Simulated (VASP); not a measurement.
# LuSi2Os2 (I4/mmm) in VASP: notebook

The runs below take LuSi2Os2 through single point, with PBEsol.

Everything below comes from runs of VASP 6.6.1. Logs are shortened: lines on timing, memory, paths and dates and some standing lists are left out, and cuts for length are marked.

## (1) The cell of the first run

Symmetry: I4/mmm, No. 139, tetragonal system. Conventional cell: a = 4.120 Å, b = 4.120 Å, c = 9.573 Å, α = 90.00°, β = 90.00°, γ = 90.00°. Within 4.2 Å of Lu (site symmetry 4/mmm) lie 10 Si at 3.15 to 3.59 Å and 8 Os at 3.16 Å and 4 Lu at 4.12 Å. Si (site symmetry 4mm) has 4 Os at 2.38 Å and 1 Si at 2.39 Å and 4 Lu at 3.15 Å within 3.2 Å. Os (site symmetry -4m2) has 4 Si at 2.38 Å and 4 Os at 2.91 Å and 4 Lu at 3.16 Å within 3.2 Å.

## (2) Single point, PBEsol

File INCAR:

```
SYSTEM = LuSi2Os2
PREC     = Accurate       ! precision mode
ENCUT    = 600            ! plane-wave cutoff, eV
EDIFF    = 1E-6           ! SCF threshold, eV
ISMEAR   = 0              ! smearing method
SIGMA    = 0.1            ! smearing width, eV
LREAL    = .False.        ! projectors in reciprocal space
LASPH    = .True.         ! aspherical terms in the spheres
NELM     = 120            ! most SCF steps
ALGO     = Normal         ! electronic algorithm
ISIF     = 2              ! what is computed and relaxed
LWAVE    = .False.        ! write WAVECAR
LCHARG   = .False.        ! write CHGCAR
GGA      = PS             ! functional
NBANDS   = 32             ! bands
GGA_COMPAT= .False.
```

File KPOINTS:

```
Automatic mesh
0
Gamma
  6 6 6
  0 0 0
```

File POSCAR:

```
LuSi2Os2
1.0
   -2.0598500000      2.0598500000      4.7867000000
    2.0598500000     -2.0598500000      4.7867000000
    2.0598500000      2.0598500000     -4.7867000000
Lu Si Os
1 2 2
Direct
    0.0000000000      0.0000000000      0.0000000000
    0.3750000000      0.3750000000      0.0000000000
    0.6250000000      0.6250000000      0.0000000000
    0.7500000000      0.2500000000      0.5000000000
    0.2500000000      0.7500000000      0.5000000000
```

Potentials or basis: VASP PAW PBE potentials, release 64 (Lu, Si, Os).

On the command line:

```sh
$ cat potpaw_PBE.64/Lu/POTCAR potpaw_PBE.64/Si/POTCAR potpaw_PBE.64/Os/POTCAR > POTCAR
$ mpirun -np 1 vasp_std > vasp.out
```

OUTCAR:

```text
SYSTEM = LuSi2Os2
   PREC = Accurate
   ENCUT = 600
   EDIFF = 1E-6
   ISMEAR = 0
   LREAL = .False.
   LASPH = .True.
   NELM = 120
   ISIF = 2
   GGA = PS

 ion  position               nearest neighbor table
   1  0.000  0.000  0.000-   3 3.15   3 3.15   3 3.15   2 3.15   3 3.15   2 3.15   2 3.15   2 3.15
                             5 3.16   4 3.16   5 3.16   4 3.16   4 3.16   4 3.16   5 3.16   5 3.16
   2  0.375  0.375  0.000-   4 2.38   5 2.38   5 2.38   4 2.38   3 2.39   1 3.15   1 3.15   1 3.15
                             1 3.15
   3  0.625  0.625  0.000-   5 2.38   4 2.38   4 2.38   5 2.38   2 2.39   1 3.15   1 3.15   1 3.15
                             1 3.15
   4  0.750  0.250  0.500-   2 2.38   3 2.38   2 2.38   3 2.38   5 2.91   5 2.91   5 2.91   5 2.91
                             1 3.16   1 3.16   1 3.16   1 3.16
   5  0.250  0.750  0.500-   2 2.38   3 2.38   2 2.38   3 2.38   4 2.91   4 2.91   4 2.91   4 2.91
                             1 3.16   1 3.16   1 3.16   1 3.16

  LATTYP: Found a body centered tetragonal cell.
 ALAT       =     4.1197000000
 C/A-ratio  =     2.3238099862

  Lattice vectors:

 A1 = (  -2.0598500000,   2.0598500000,   4.7867000000)
 A2 = (   2.0598500000,  -2.0598500000,   4.7867000000)
 A3 = (   2.0598500000,   2.0598500000,  -4.7867000000)

Analysis of symmetry for initial positions (statically):
=====================================================================
 Subroutine PRICEL returns:
 Original cell was already a primitive cell.

 Routine SETGRP: Setting up the symmetry group for a
 body centered tetragonal supercell.

 Subroutine GETGRP returns: Found 16 space group operations
 (whereof 16 operations were pure point group operations)
 out of a pool of 16 trial point group operations.

The static configuration has the point symmetry D_4h.

Analysis of symmetry for dynamics (positions and initial velocities):
=====================================================================
 Subroutine PRICEL returns:
 Original cell was already a primitive cell.

 Routine SETGRP: Setting up the symmetry group for a
 body centered tetragonal supercell.

 Subroutine GETGRP returns: Found 16 space group operations
 (whereof 16 operations were pure point group operations)
 out of a pool of 16 trial point group operations.

The dynamic configuration has the point symmetry D_4h.

 Subroutine INISYM returns: Found 16 space group operations
 (whereof 16 operations are pure point group operations),
 and found     1 'primitive' translations

----------------------------------------------------------------------------------------

                                     Primitive cell

  volume of cell :      81.2395

  direct lattice vectors                    reciprocal lattice vectors
    -2.059850000  2.059850000  4.786700000     0.000000000  0.242736122  0.104456097
     2.059850000 -2.059850000  4.786700000     0.242736122  0.000000000  0.104456097
     2.059850000  2.059850000 -4.786700000     0.242736122  0.242736122  0.000000000

  length of vectors
     5.603432960  5.603432960  5.603432960     0.264257263  0.264257263  0.343280715

  position of ions in fractional coordinates (direct lattice)
     0.000000000  0.000000000  0.000000000
     0.375000000  0.375000000  0.000000000
     0.625000000  0.625000000  0.000000000
     0.750000000  0.250000000  0.500000000
     0.250000000  0.750000000  0.500000000

  ion indices of the primitive-cell ions
   primitive index   ion index
                 1           1
                 2           2
                 3           3
                 4           4
                 5           5

----------------------------------------------------------------------------------------

 KPOINTS: Automatic mesh

Automatic generation of k-mesh.
 Grid dimensions read from file:
 generate k-points for:    6    6    6

 Generating k-lattice:

  Cartesian coordinates                     Fractional coordinates (reciprocal lattice)
     0.000000000  0.040456020  0.017409350     0.166666667  0.000000000  0.000000000
     0.040456020  0.000000000  0.017409350     0.000000000  0.166666667  0.000000000
     0.040456020  0.040456020  0.000000000     0.000000000  0.000000000  0.166666667

  Length of vectors
     0.044042877  0.044042877  0.057213453

  Shift w.r.t. Gamma in fractional coordinates (k-lattice)
     0.000000000  0.000000000  0.000000000

 Subroutine IBZKPT returns following result:
 ===========================================

 Found     30 irreducible k-points:

 Following reciprocal coordinates:
            Coordinates               Weight
  0.000000  0.000000  0.000000      1.000000
  0.166667  0.000000 -0.000000      8.000000
  0.333333  0.000000 -0.000000      8.000000
  0.500000  0.000000 -0.000000      4.000000
  0.166667  0.166667 -0.000000      8.000000
  0.333333  0.166667 -0.000000     16.000000
[... 16 lines left out ...]
 -0.333333 -0.333333  0.166667      8.000000
 -0.166667 -0.333333  0.166667      8.000000
 [... further k-points ...]
   k-points           NKPTS =     30   k-points in BZ     NKDIM =     30   number of bands    NBANDS=     32
   number of dos      NEDOS =    301   number of ions     NIONS =      5
   total plane-waves  NPLWV = 110592
   dimension x,y,z NGX =    48 NGY =   48 NGZ =   48
   dimension x,y,z NGXF=    96 NGYF=   96 NGZF=   96
   ions per type =               1   2   2
   NGX,Y,Z   is equivalent  to a cutoff of  14.24, 14.24, 14.24 a.u.
   NGXF,Y,Z  is equivalent  to a cutoff of  28.48, 28.48, 28.48 a.u.
 SYSTEM =  LuSi2Os2
   PREC   = accura    normal or accurate (medium, high low for compatibility)
   ISTART =      0    job   : 0-new  1-cont  2-samecut
   ICHARG =      2    charge: 1-file 2-atom 10-const
   ISPIN  =      1    spin polarized calculation?
   LNONCOLLINEAR =      F non collinear calculations
   LSORBIT =      F    spin-orbit coupling
   LASPH  =      T    aspherical Exc in radial PAW
   ENCUT  =  600.0 eV  44.10 Ry    6.64 a.u.  11.19 11.19 11.19*2*pi/ulx,y,z
   NELM   =    120;   NELMIN=  2; NELMDL= -5     # of ELM steps
   EDIFF  = 0.1E-05   stopping-criterion for ELM
   LREAL  =      F    real-space projection
   EDIFFG = 0.1E-04   stopping-criterion for IOM
   NSW    =      0    number of steps for IOM
   IBRION =     -1    ionic relax: 0-MD 1-quasi-New 2-CG
   NFREE  =      0    steps in history (QN), initial steepest desc. (CG)
   ISIF   =      2    stress and relaxation
   ISYM   =      2    0-nonsym 1-usesym 2-fastsym
   POTIM  = 0.5000    time-step for ionic-motion
   TEBEG  =    0.0;   TEEND  =   0.0 temperature during run
   PSTRESS=    0.0 pullay stress
   NELECT =      49.0000    total number of electrons
   NUPDOWN=      -1.0000    fix difference up-down
   EMIN   =  10.00;   EMAX   =-10.00  energy-range for DOS
   EFERMI =   0.00;   METHOD = LEGACY
   ISMEAR =     0;   SIGMA  =   0.10  broadening in eV -4-tet -1-fermi 0-gaus
   EFERMI_NEDOS =   21; number of points for ismear=-14 and -15
   IALGO  =     38    algorithm
   IMIX   =      4    mixing-type and parameters
     AMIX     =   0.40;   BMIX     =  1.00
     AMIX_MAG =   1.60;   BMIX_MAG =  1.00
  volume/ion in A,a.u.               =      16.25       109.65
  Fermi-wavevector in a.u.,A,eV,Ry     =   1.383198  2.613865 26.031171  1.913237
  Thomas-Fermi vector in A             =   2.507818
   LORBIT       =      0    0 simple, 1 ext, 2 COOP (PROOUT), +10 PAW based schemes
   GGA     = PS    functional components
   LHFCALC =     F    Hartree Fock is set to
   AEXX    =    0.0000 exact exchange contribution
   IVDW    =     0    specifies the selected vdW correction
   LEPSILON=     F    determine dielectric tensor
   LRPA    =     F    only Hartree local field effects (RPA)
 non-spin polarized calculation
 Gauss-broadening in eV      SIGMA  =   0.10
  energy-cutoff  :      600.00
  volume of cell :       81.24
 maximum number of plane-waves:      2748
 NGX is ok and might be reduce to    48
   NGX = 23   NGY = 23   NGZ = 23

 number of electron      49.0000003 magnetization

 Free energy of the ion-electron system (eV)
  ---------------------------------------------------
  ext. energy  EPLUGINS =         0.00000000
  ---------------------------------------------------
  free energy    TOTEN  =       -44.40479599 eV

  energy without entropy =      -44.38752396  energy(sigma->0) =      -44.39615997

 E-fermi :   6.9859     XC(G=0): -12.3067

 val. band max:        6.9760924598   @ k =   0.3333   0.3333  -0.0000
 cond. band min:       6.9870373537   @ k =  -0.3333   0.5000   0.3333
 fundamental gap:      0.0109448938
 Fermi energy:         6.9859478594

 k-point     1 :       0.0000    0.0000    0.0000
  band No.  band energies     occupation
      1     -48.9409      2.00000
      2     -19.6434      2.00000
      3     -19.6434      2.00000
      4     -19.5264      2.00000
      5      -4.4598      2.00000
      6      -0.8772      2.00000
[... 24 lines left out ...]
     31      11.0403      0.00000
     32      11.3420      0.00000

 k-point     2 :       0.1667    0.0000   -0.0000
  band No.  band energies     occupation
      1     -48.9407      2.00000
      2     -19.6561      2.00000
      3     -19.6419      2.00000
      4     -19.5264      2.00000
      5      -4.1397      2.00000
      6      -0.8853      2.00000
[... 24 lines left out ...]
     31      11.9504      0.00000
     32      12.3905      0.00000
[... 733 lines left out ...]
     31      10.9812      0.00000
     32      12.3222      0.00000

 k-point    24 :      -0.1667   -0.3333    0.1667
  band No.  band energies     occupation
      1     -48.9407      2.00000
      2     -19.6555      2.00000
      3     -19.6413      2.00000
      4     -19.5305      2.00000
      5      -3.7857      2.00000
      6      -1.5425      2.00000
[... 24 lines left out ...]
     31      12.1453      0.00000
     32      12.2115      0.00000

 [... further k-points ...]

------------------------ aborting loop because EDIFF is reached ----------------------------------------

  FORCE on cell =-STRESS in cart. coord.  units (eV):
  Direction    XX          YY          ZZ          XY          YZ          ZX
  --------------------------------------------------------------------------------------
  -------------------------------------------------------------------------------------
  Total       -0.7408453     -0.7408453     -1.0905788     -0.0000000      0.0000000     -0.0000000
  in kB      -14.6106902    -14.6106902    -21.5080105     -0.0000000      0.0000000     -0.0000000
  external PRESSURE =     -16.9097969 kB  Pullay stress =       0.0000000 kB

 VOLUME and BASIS-vectors are now :
 -----------------------------------------------------------------------------
  energy-cutoff  :      600.00
  volume of cell :       81.24
      direct lattice vectors                 reciprocal lattice vectors
    -2.059850000  2.059850000  4.786700000     0.000000000  0.242736122  0.104456097
     2.059850000 -2.059850000  4.786700000     0.242736122  0.000000000  0.104456097
     2.059850000  2.059850000 -4.786700000     0.242736122  0.242736122  0.000000000

 POSITION                                       TOTAL-FORCE (eV/Angst)
 -----------------------------------------------------------------------------------
      0.00000      0.00000      0.00000        -0.000000     -0.000000      0.000000
      0.00000      0.00000      3.59002         0.000000      0.000000     -0.193825
      0.00000      0.00000      5.98337        -0.000000     -0.000000      0.193825
      0.00000      2.05985      2.39335        -0.000000     -0.000000      0.000000
      2.05985      0.00000      2.39335        -0.000000     -0.000000      0.000000
 -----------------------------------------------------------------------------------
    total drift:                                0.000000     -0.000000     -0.000000

  FREE ENERGIE OF THE ION-ELECTRON SYSTEM (eV)
  ---------------------------------------------------
  free  energy   TOTEN  =       -44.4047959885 eV

  energy  without entropy=      -44.3875239567  energy(sigma->0) =      -44.39615997
```

Run time: 7.7 min. Hardware: 1 thread of AMD EPYC 7R13, shared host; peak memory 0.37 GiB.

What came out:

```
Free energy            : -44.4048 eV
Pressure               : -1.7 GPa
Largest force          : 0.194 eV/Å
Band gap on the k mesh : zero (an odd number of electrons rules out a gap without spin polarisation)
```

Forces on the atoms (eV/Å):
```
Lu   0.000  0.000  0.000
Si   0.000  0.000 -0.194
Si   0.000  0.000  0.194
Os   0.000  0.000  0.000
Os   0.000  0.000  0.000
```

Caveat: the PAW data sets were made with another functional, which shifts forces and pressure a little; spin-orbit coupling is left out, which moves the levels of the heavy elements.

[end of part 1 of 2]
